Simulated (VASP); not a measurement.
# Tl: molecular dynamics, part 2 of 3

How do the atoms of Tl move at these temperatures? The start is a computed cell from the Materials Project.

VASP 6.6.1; LDA; plane waves and PAW (Tl).

So far. Step 2 (Relax the host): The run ended after 11 ionic steps, 0.195 eV below its first step, once forces and stress met EDIFFG = -0.02. Step 3 (Relax the host again, on a new basis): The start already met the threshold, so nothing moved.

## 4. Molecular dynamics

System of this step: Tl. Symmetry: P6_3/mmc, No. 194, hexagonal system. The conventional cell has a = 3.278 Å, b = 3.278 Å, c = 11.793 Å, α = 90.00°, β = 90.00°, γ = 120.00°. Tl has 12 Tl at 3.28 to 3.50 Å nearest. Nearest to Tl lie 12 Tl at 3.28 to 3.50 Å.

Few k-points, a looser threshold and, at fixed cell, a modest cutoff make many steps affordable, at some cost in the accuracy of forces and more in that of pressure. The electronic smearing is set to the highest ionic temperature of the stage, and to no less than 300 K.

INCAR

```
SYSTEM = Tl
PREC = Normal
ENCUT = 220
EDIFF = 1E-04
NELM = 120
ISMEAR = -1
SIGMA = 0.0603
LREAL = Auto
ALGO = VeryFast
GGA = CA
NBANDS = 80
LWAVE = .FALSE.
LCHARG = .FALSE.
KPAR = 4
LASPH = .TRUE.
IBRION = 0
NSW = 120
POTIM = 2
TEBEG = 700
TEEND = 700
ISYM = 0
ISIF = 2
NELMIN = 4
MAXMIX = 40
NBLOCK = 1
RANDOM_SEED = 769862 0 0
NWRITE = 1
MDALGO = 1
ANDERSEN_PROB = 0.1
```

POSCAR

```
Tl
1.0
    9.8347666779      0.0000000000      0.0000000000
   -4.9173833388      8.5171577829      0.0000000000
    0.0000000000      0.0000000000     11.7927473791
Tl
36
Direct
    0.2222222222      0.1111111111      0.7500000000
    0.2222222222      0.4444444444      0.7500000000
    0.2222222222      0.7777777778      0.7500000000
    0.5555555556      0.1111111111      0.7500000000
    0.5555555556      0.4444444444      0.7500000000
    0.5555555556      0.7777777778      0.7500000000
    0.8888888889      0.1111111111      0.7500000000
    0.8888888889      0.4444444444      0.7500000000
    0.8888888889      0.7777777778      0.7500000000
    0.0000000000      0.0000000000      0.5000000000
    0.0000000000      0.3333333333      0.5000000000
    0.0000000000      0.6666666667      0.5000000000
    0.3333333333      0.0000000000      0.5000000000
    0.3333333333      0.3333333333      0.5000000000
    0.3333333333      0.6666666667      0.5000000000
    0.6666666667      0.0000000000      0.5000000000
    0.6666666667      0.3333333333      0.5000000000
    0.6666666667      0.6666666667      0.5000000000
    0.1111111111      0.2222222222      0.2500000000
    0.1111111111      0.5555555556      0.2500000000
    0.1111111111      0.8888888889      0.2500000000
    0.4444444444      0.2222222222      0.2500000000
    0.4444444444      0.5555555556      0.2500000000
    0.4444444444      0.8888888889      0.2500000000
    0.7777777778      0.2222222222      0.2500000000
    0.7777777778      0.5555555556      0.2500000000
    0.7777777778      0.8888888889      0.2500000000
    0.0000000000      0.0000000000      0.0000000000
    0.0000000000      0.3333333333      0.0000000000
    0.0000000000      0.6666666667      0.0000000000
    0.3333333333      0.0000000000      0.0000000000
    0.3333333333      0.3333333333      0.0000000000
    0.3333333333      0.6666666667      0.0000000000
    0.6666666667      0.0000000000      0.0000000000
    0.6666666667      0.3333333333      0.0000000000
    0.6666666667      0.6666666667      0.0000000000
```

KPOINTS

```
Automatic mesh
0
Gamma
2 2 2
0 0 0
```

Potentials, in the order of the species: Tl (LDA family, release 64).

Started as:

```
$ mpirun -np 4 vasp_std
```

The log of the run:

```text
[banner, memory and clock lines left out]
running    4 mpi-ranks, on    1 nodes
 distrk:  each k-point on    1 cores,    4 groups
 distr:  one band on    1 cores,    1 groups

 POSCAR found type information on POSCAR Tl
 POSCAR found :  1 types and      36 ions
 LDA part: xc-table for (Slater(with rela. corr.)+CA(PZ))
 , standard interpolation
 POSCAR, INCAR and KPOINTS ok, starting setup
 FFT: planning ... GRIDC
 FFT: planning ... GRID_SOFT
 FFT: planning ... GRID
 WAVECAR not read
 prediction of wavefunctions initialized - no I/O
 entering main loop
       N       E                     dE             d eps       ncg     rms          rms(c)
RMM:   1     0.467667740494E+03    0.46767E+03   -0.12058E+04   640   0.406E+02
RMM:   2     0.551310734714E+02   -0.41254E+03   -0.39438E+03   640   0.112E+02
RMM:   3    -0.451532996306E+02   -0.10028E+03   -0.98359E+02   640   0.594E+01
RMM:   4    -0.830943242979E+02   -0.37941E+02   -0.30864E+02   640   0.384E+01
RMM:   5    -0.976860189802E+02   -0.14592E+02   -0.10760E+02   640   0.195E+01
RMM:   6    -0.102878235648E+03   -0.51922E+01   -0.42587E+01   640   0.136E+01
RMM:   7    -0.104793384261E+03   -0.19151E+01   -0.17809E+01   640   0.757E+00
RMM:   8    -0.105677087164E+03   -0.88370E+00   -0.78328E+00   640   0.551E+00
RMM:   9    -0.106348776298E+03   -0.67169E+00   -0.64507E+00  1542   0.324E+00
RMM:  10    -0.106440027200E+03   -0.91251E-01   -0.72024E-01  1548   0.111E+00
RMM:  11    -0.106458131459E+03   -0.18104E-01   -0.12742E-01  1603   0.393E-01
RMM:  12    -0.106462581508E+03   -0.44500E-02   -0.42845E-02  1300   0.123E-01    0.377E+00
RMM:  13    -0.105919954393E+03    0.54263E+00   -0.56830E-02  1297   0.500E-01    0.229E+00
RMM:  14    -0.105586713968E+03    0.33324E+00   -0.22297E-01  1517   0.100E+00    0.161E-01
RMM:  15    -0.105589743137E+03   -0.30292E-02   -0.10718E-02  1514   0.298E-01    0.105E-01
RMM:  16    -0.105590467660E+03   -0.72452E-03   -0.29682E-03  1377   0.114E-01    0.252E-02
RMM:  17    -0.105590537863E+03   -0.70203E-04   -0.61167E-04  1099   0.553E-02
      1 T=   700. E= -.10242365E+03 F= -.10559054E+03 E0= -.10545243E+03  EK= 0.31669E+01 SP= 0.00E+00 SK= 0.00E+00
 bond charge predicted
       N       E                     dE             d eps       ncg     rms          rms(c)
RMM:   1    -0.105587419265E+03    0.30484E-02   -0.12133E-01  1280   0.836E-01    0.851E-02
RMM:   2    -0.105589456601E+03   -0.20373E-02   -0.24992E-02  1282   0.301E-01    0.275E-02
RMM:   3    -0.105589985512E+03   -0.52891E-03   -0.55918E-03  1643   0.146E-01    0.208E-02
RMM:   4    -0.105589996040E+03   -0.10529E-04   -0.57433E-04   975   0.491E-02
      2 T=   579. E= -.10297240E+03 F= -.10559000E+03 E0= -.10545192E+03  EK= 0.26176E+01 SP= 0.00E+00 SK= 0.00E+00
[... from here on, the cycles between the ionic steps are left out ...]
      3 T=   507. E= -.10329378E+03 F= -.10558787E+03 E0= -.10544989E+03  EK= 0.22941E+01 SP= 0.00E+00 SK= 0.00E+00
      5 T=   524. E= -.10321172E+03 F= -.10558080E+03 E0= -.10544314E+03  EK= 0.23691E+01 SP= 0.00E+00 SK= 0.00E+00
      7 T=   503. E= -.10329726E+03 F= -.10557253E+03 E0= -.10543532E+03  EK= 0.22753E+01 SP= 0.00E+00 SK= 0.00E+00
      9 T=   667. E= -.10254614E+03 F= -.10556172E+03 E0= -.10542517E+03  EK= 0.30156E+01 SP= 0.00E+00 SK= 0.00E+00
     11 T=   668. E= -.10252405E+03 F= -.10554400E+03 E0= -.10540820E+03  EK= 0.30200E+01 SP= 0.00E+00 SK= 0.00E+00
     13 T=   692. E= -.10239320E+03 F= -.10552291E+03 E0= -.10538808E+03  EK= 0.31297E+01 SP= 0.00E+00 SK= 0.00E+00
     15 T=   636. E= -.10261984E+03 F= -.10549826E+03 E0= -.10536438E+03  EK= 0.28784E+01 SP= 0.00E+00 SK= 0.00E+00
     17 T=   658. E= -.10248886E+03 F= -.10546663E+03 E0= -.10533388E+03  EK= 0.29778E+01 SP= 0.00E+00 SK= 0.00E+00
     19 T=   583. E= -.10279225E+03 F= -.10542944E+03 E0= -.10529789E+03  EK= 0.26372E+01 SP= 0.00E+00 SK= 0.00E+00
     21 T=   595. E= -.10270098E+03 F= -.10539248E+03 E0= -.10526209E+03  EK= 0.26915E+01 SP= 0.00E+00 SK= 0.00E+00
     23 T=   706. E= -.10216842E+03 F= -.10536031E+03 E0= -.10523144E+03  EK= 0.31919E+01 SP= 0.00E+00 SK= 0.00E+00
     25 T=   658. E= -.10234272E+03 F= -.10531934E+03 E0= -.10519242E+03  EK= 0.29766E+01 SP= 0.00E+00 SK= 0.00E+00
     27 T=   686. E= -.10216619E+03 F= -.10526901E+03 E0= -.10514422E+03  EK= 0.31028E+01 SP= 0.00E+00 SK= 0.00E+00
     29 T=   665. E= -.10221053E+03 F= -.10521754E+03 E0= -.10509486E+03  EK= 0.30070E+01 SP= 0.00E+00 SK= 0.00E+00
     31 T=   611. E= -.10241517E+03 F= -.10517791E+03 E0= -.10505733E+03  EK= 0.27627E+01 SP= 0.00E+00 SK= 0.00E+00
     33 T=   583. E= -.10250423E+03 F= -.10514055E+03 E0= -.10502195E+03  EK= 0.26363E+01 SP= 0.00E+00 SK= 0.00E+00
     35 T=   656. E= -.10214558E+03 F= -.10511336E+03 E0= -.10499621E+03  EK= 0.29678E+01 SP= 0.00E+00 SK= 0.00E+00
     37 T=   562. E= -.10254067E+03 F= -.10508141E+03 E0= -.10496551E+03  EK= 0.25407E+01 SP= 0.00E+00 SK= 0.00E+00
     39 T=   622. E= -.10225160E+03 F= -.10506373E+03 E0= -.10494937E+03  EK= 0.28121E+01 SP= 0.00E+00 SK= 0.00E+00
     41 T=   646. E= -.10211997E+03 F= -.10504272E+03 E0= -.10493027E+03  EK= 0.29228E+01 SP= 0.00E+00 SK= 0.00E+00
     43 T=   612. E= -.10225565E+03 F= -.10502331E+03 E0= -.10491225E+03  EK= 0.27677E+01 SP= 0.00E+00 SK= 0.00E+00
     45 T=   595. E= -.10232070E+03 F= -.10501137E+03 E0= -.10490089E+03  EK= 0.26907E+01 SP= 0.00E+00 SK= 0.00E+00
     47 T=   683. E= -.10191001E+03 F= -.10499959E+03 E0= -.10488927E+03  EK= 0.30896E+01 SP= 0.00E+00 SK= 0.00E+00
     49 T=   684. E= -.10188679E+03 F= -.10498175E+03 E0= -.10487140E+03  EK= 0.30950E+01 SP= 0.00E+00 SK= 0.00E+00
     51 T=   841. E= -.10115803E+03 F= -.10496366E+03 E0= -.10485253E+03  EK= 0.38056E+01 SP= 0.00E+00 SK= 0.00E+00
     53 T=   809. E= -.10127287E+03 F= -.10493329E+03 E0= -.10482191E+03  EK= 0.36604E+01 SP= 0.00E+00 SK= 0.00E+00
     55 T=   729. E= -.10159407E+03 F= -.10489259E+03 E0= -.10478088E+03  EK= 0.32985E+01 SP= 0.00E+00 SK= 0.00E+00
     57 T=   720. E= -.10161032E+03 F= -.10486861E+03 E0= -.10475631E+03  EK= 0.32583E+01 SP= 0.00E+00 SK= 0.00E+00
     59 T=   704. E= -.10165829E+03 F= -.10484434E+03 E0= -.10473145E+03  EK= 0.31860E+01 SP= 0.00E+00 SK= 0.00E+00
     61 T=   564. E= -.10229411E+03 F= -.10484475E+03 E0= -.10473076E+03  EK= 0.25506E+01 SP= 0.00E+00 SK= 0.00E+00
     63 T=   588. E= -.10219223E+03 F= -.10485079E+03 E0= -.10473574E+03  EK= 0.26586E+01 SP= 0.00E+00 SK= 0.00E+00
     65 T=   635. E= -.10197002E+03 F= -.10484308E+03 E0= -.10472689E+03  EK= 0.28731E+01 SP= 0.00E+00 SK= 0.00E+00
     67 T=   667. E= -.10181604E+03 F= -.10483493E+03 E0= -.10471790E+03  EK= 0.30189E+01 SP= 0.00E+00 SK= 0.00E+00
     69 T=   698. E= -.10167043E+03 F= -.10482609E+03 E0= -.10470862E+03  EK= 0.31557E+01 SP= 0.00E+00 SK= 0.00E+00
     71 T=   673. E= -.10177715E+03 F= -.10482038E+03 E0= -.10470307E+03  EK= 0.30432E+01 SP= 0.00E+00 SK= 0.00E+00
     73 T=   795. E= -.10121414E+03 F= -.10481065E+03 E0= -.10469405E+03  EK= 0.35965E+01 SP= 0.00E+00 SK= 0.00E+00
     75 T=   754. E= -.10138388E+03 F= -.10479475E+03 E0= -.10467903E+03  EK= 0.34109E+01 SP= 0.00E+00 SK= 0.00E+00
     77 T=   710. E= -.10154695E+03 F= -.10476123E+03 E0= -.10464659E+03  EK= 0.32143E+01 SP= 0.00E+00 SK= 0.00E+00
     79 T=   769. E= -.10123992E+03 F= -.10471721E+03 E0= -.10460385E+03  EK= 0.34773E+01 SP= 0.00E+00 SK= 0.00E+00
     81 T=   763. E= -.10121604E+03 F= -.10466733E+03 E0= -.10455535E+03  EK= 0.34513E+01 SP= 0.00E+00 SK= 0.00E+00
     83 T=   619. E= -.10183503E+03 F= -.10463507E+03 E0= -.10452393E+03  EK= 0.28000E+01 SP= 0.00E+00 SK= 0.00E+00
     85 T=   607. E= -.10185422E+03 F= -.10460035E+03 E0= -.10449001E+03  EK= 0.27461E+01 SP= 0.00E+00 SK= 0.00E+00
     87 T=   564. E= -.10201485E+03 F= -.10456545E+03 E0= -.10445599E+03  EK= 0.25506E+01 SP= 0.00E+00 SK= 0.00E+00
     89 T=   555. E= -.10201984E+03 F= -.10452946E+03 E0= -.10442106E+03  EK= 0.25096E+01 SP= 0.00E+00 SK= 0.00E+00
     91 T=   532. E= -.10209774E+03 F= -.10450428E+03 E0= -.10439720E+03  EK= 0.24065E+01 SP= 0.00E+00 SK= 0.00E+00
     93 T=   563. E= -.10193995E+03 F= -.10448653E+03 E0= -.10438024E+03  EK= 0.25466E+01 SP= 0.00E+00 SK= 0.00E+00
     95 T=   781. E= -.10095006E+03 F= -.10448240E+03 E0= -.10437635E+03  EK= 0.35323E+01 SP= 0.00E+00 SK= 0.00E+00
     97 T=   684. E= -.10137421E+03 F= -.10446648E+03 E0= -.10436051E+03  EK= 0.30923E+01 SP= 0.00E+00 SK= 0.00E+00
     99 T=   678. E= -.10137736E+03 F= -.10444692E+03 E0= -.10434090E+03  EK= 0.30696E+01 SP= 0.00E+00 SK= 0.00E+00
    101 T=   649. E= -.10149374E+03 F= -.10443128E+03 E0= -.10432489E+03  EK= 0.29375E+01 SP= 0.00E+00 SK= 0.00E+00
    103 T=   617. E= -.10162427E+03 F= -.10441391E+03 E0= -.10430687E+03  EK= 0.27896E+01 SP= 0.00E+00 SK= 0.00E+00
    105 T=   646. E= -.10149008E+03 F= -.10441270E+03 E0= -.10430478E+03  EK= 0.29226E+01 SP= 0.00E+00 SK= 0.00E+00
    107 T=   762. E= -.10096654E+03 F= -.10441605E+03 E0= -.10430790E+03  EK= 0.34495E+01 SP= 0.00E+00 SK= 0.00E+00
    109 T=   741. E= -.10106011E+03 F= -.10441424E+03 E0= -.10430598E+03  EK= 0.33541E+01 SP= 0.00E+00 SK= 0.00E+00
    111 T=   731. E= -.10109911E+03 F= -.10440784E+03 E0= -.10429979E+03  EK= 0.33087E+01 SP= 0.00E+00 SK= 0.00E+00
    113 T=   730. E= -.10108740E+03 F= -.10439201E+03 E0= -.10428422E+03  EK= 0.33046E+01 SP= 0.00E+00 SK= 0.00E+00
    115 T=   631. E= -.10152253E+03 F= -.10437788E+03 E0= -.10427061E+03  EK= 0.28554E+01 SP= 0.00E+00 SK= 0.00E+00
    117 T=   669. E= -.10133624E+03 F= -.10436463E+03 E0= -.10425732E+03  EK= 0.30284E+01 SP= 0.00E+00 SK= 0.00E+00
    119 T=   645. E= -.10143484E+03 F= -.10435286E+03 E0= -.10424535E+03  EK= 0.29180E+01 SP= 0.00E+00 SK= 0.00E+00
 bond charge predicted
 prediction of wavefunctions
       N       E                     dE             d eps       ncg     rms          rms(c)
RMM:   1    -0.104350055280E+03    0.28002E-02   -0.18900E-02  1280   0.333E-01    0.336E-02
RMM:   2    -0.104350367533E+03   -0.31225E-03   -0.38247E-03  1296   0.119E-01    0.108E-02
RMM:   3    -0.104350438684E+03   -0.71150E-04   -0.78155E-04  1227   0.565E-02    0.580E-03
RMM:   4    -0.104350445971E+03   -0.72870E-05   -0.11113E-04   820   0.248E-02
    120 T=   650. E= -.10141033E+03 F= -.10435045E+03 E0= -.10424290E+03  EK= 0.29401E+01 SP= 0.00E+00 SK= 0.00E+00
 bond charge predicted
 prediction of wavefunctions
 wavefunctions rotated
```

Elapsed: 27 min, on 4 MPI ranks of AMD EPYC 7R43, shared host; peak memory 1.8 GiB.

[end of part 2 of 3]

[Lines on the potential files, build, host, timing and source positions are cut from VASP's logs without a mark.]

[Logs are printed without paths, hosts, clocks, repeated set-up lines and the standing remarks that a program may print on its own settings, such as how far it seeks lower states.]

[Hosts, paths, dates, database ids (printed as entryN), source tags and the programs' standing remarks are cut or masked in the printed files.]

[Runs that stopped without an error message from VASP are left out.]
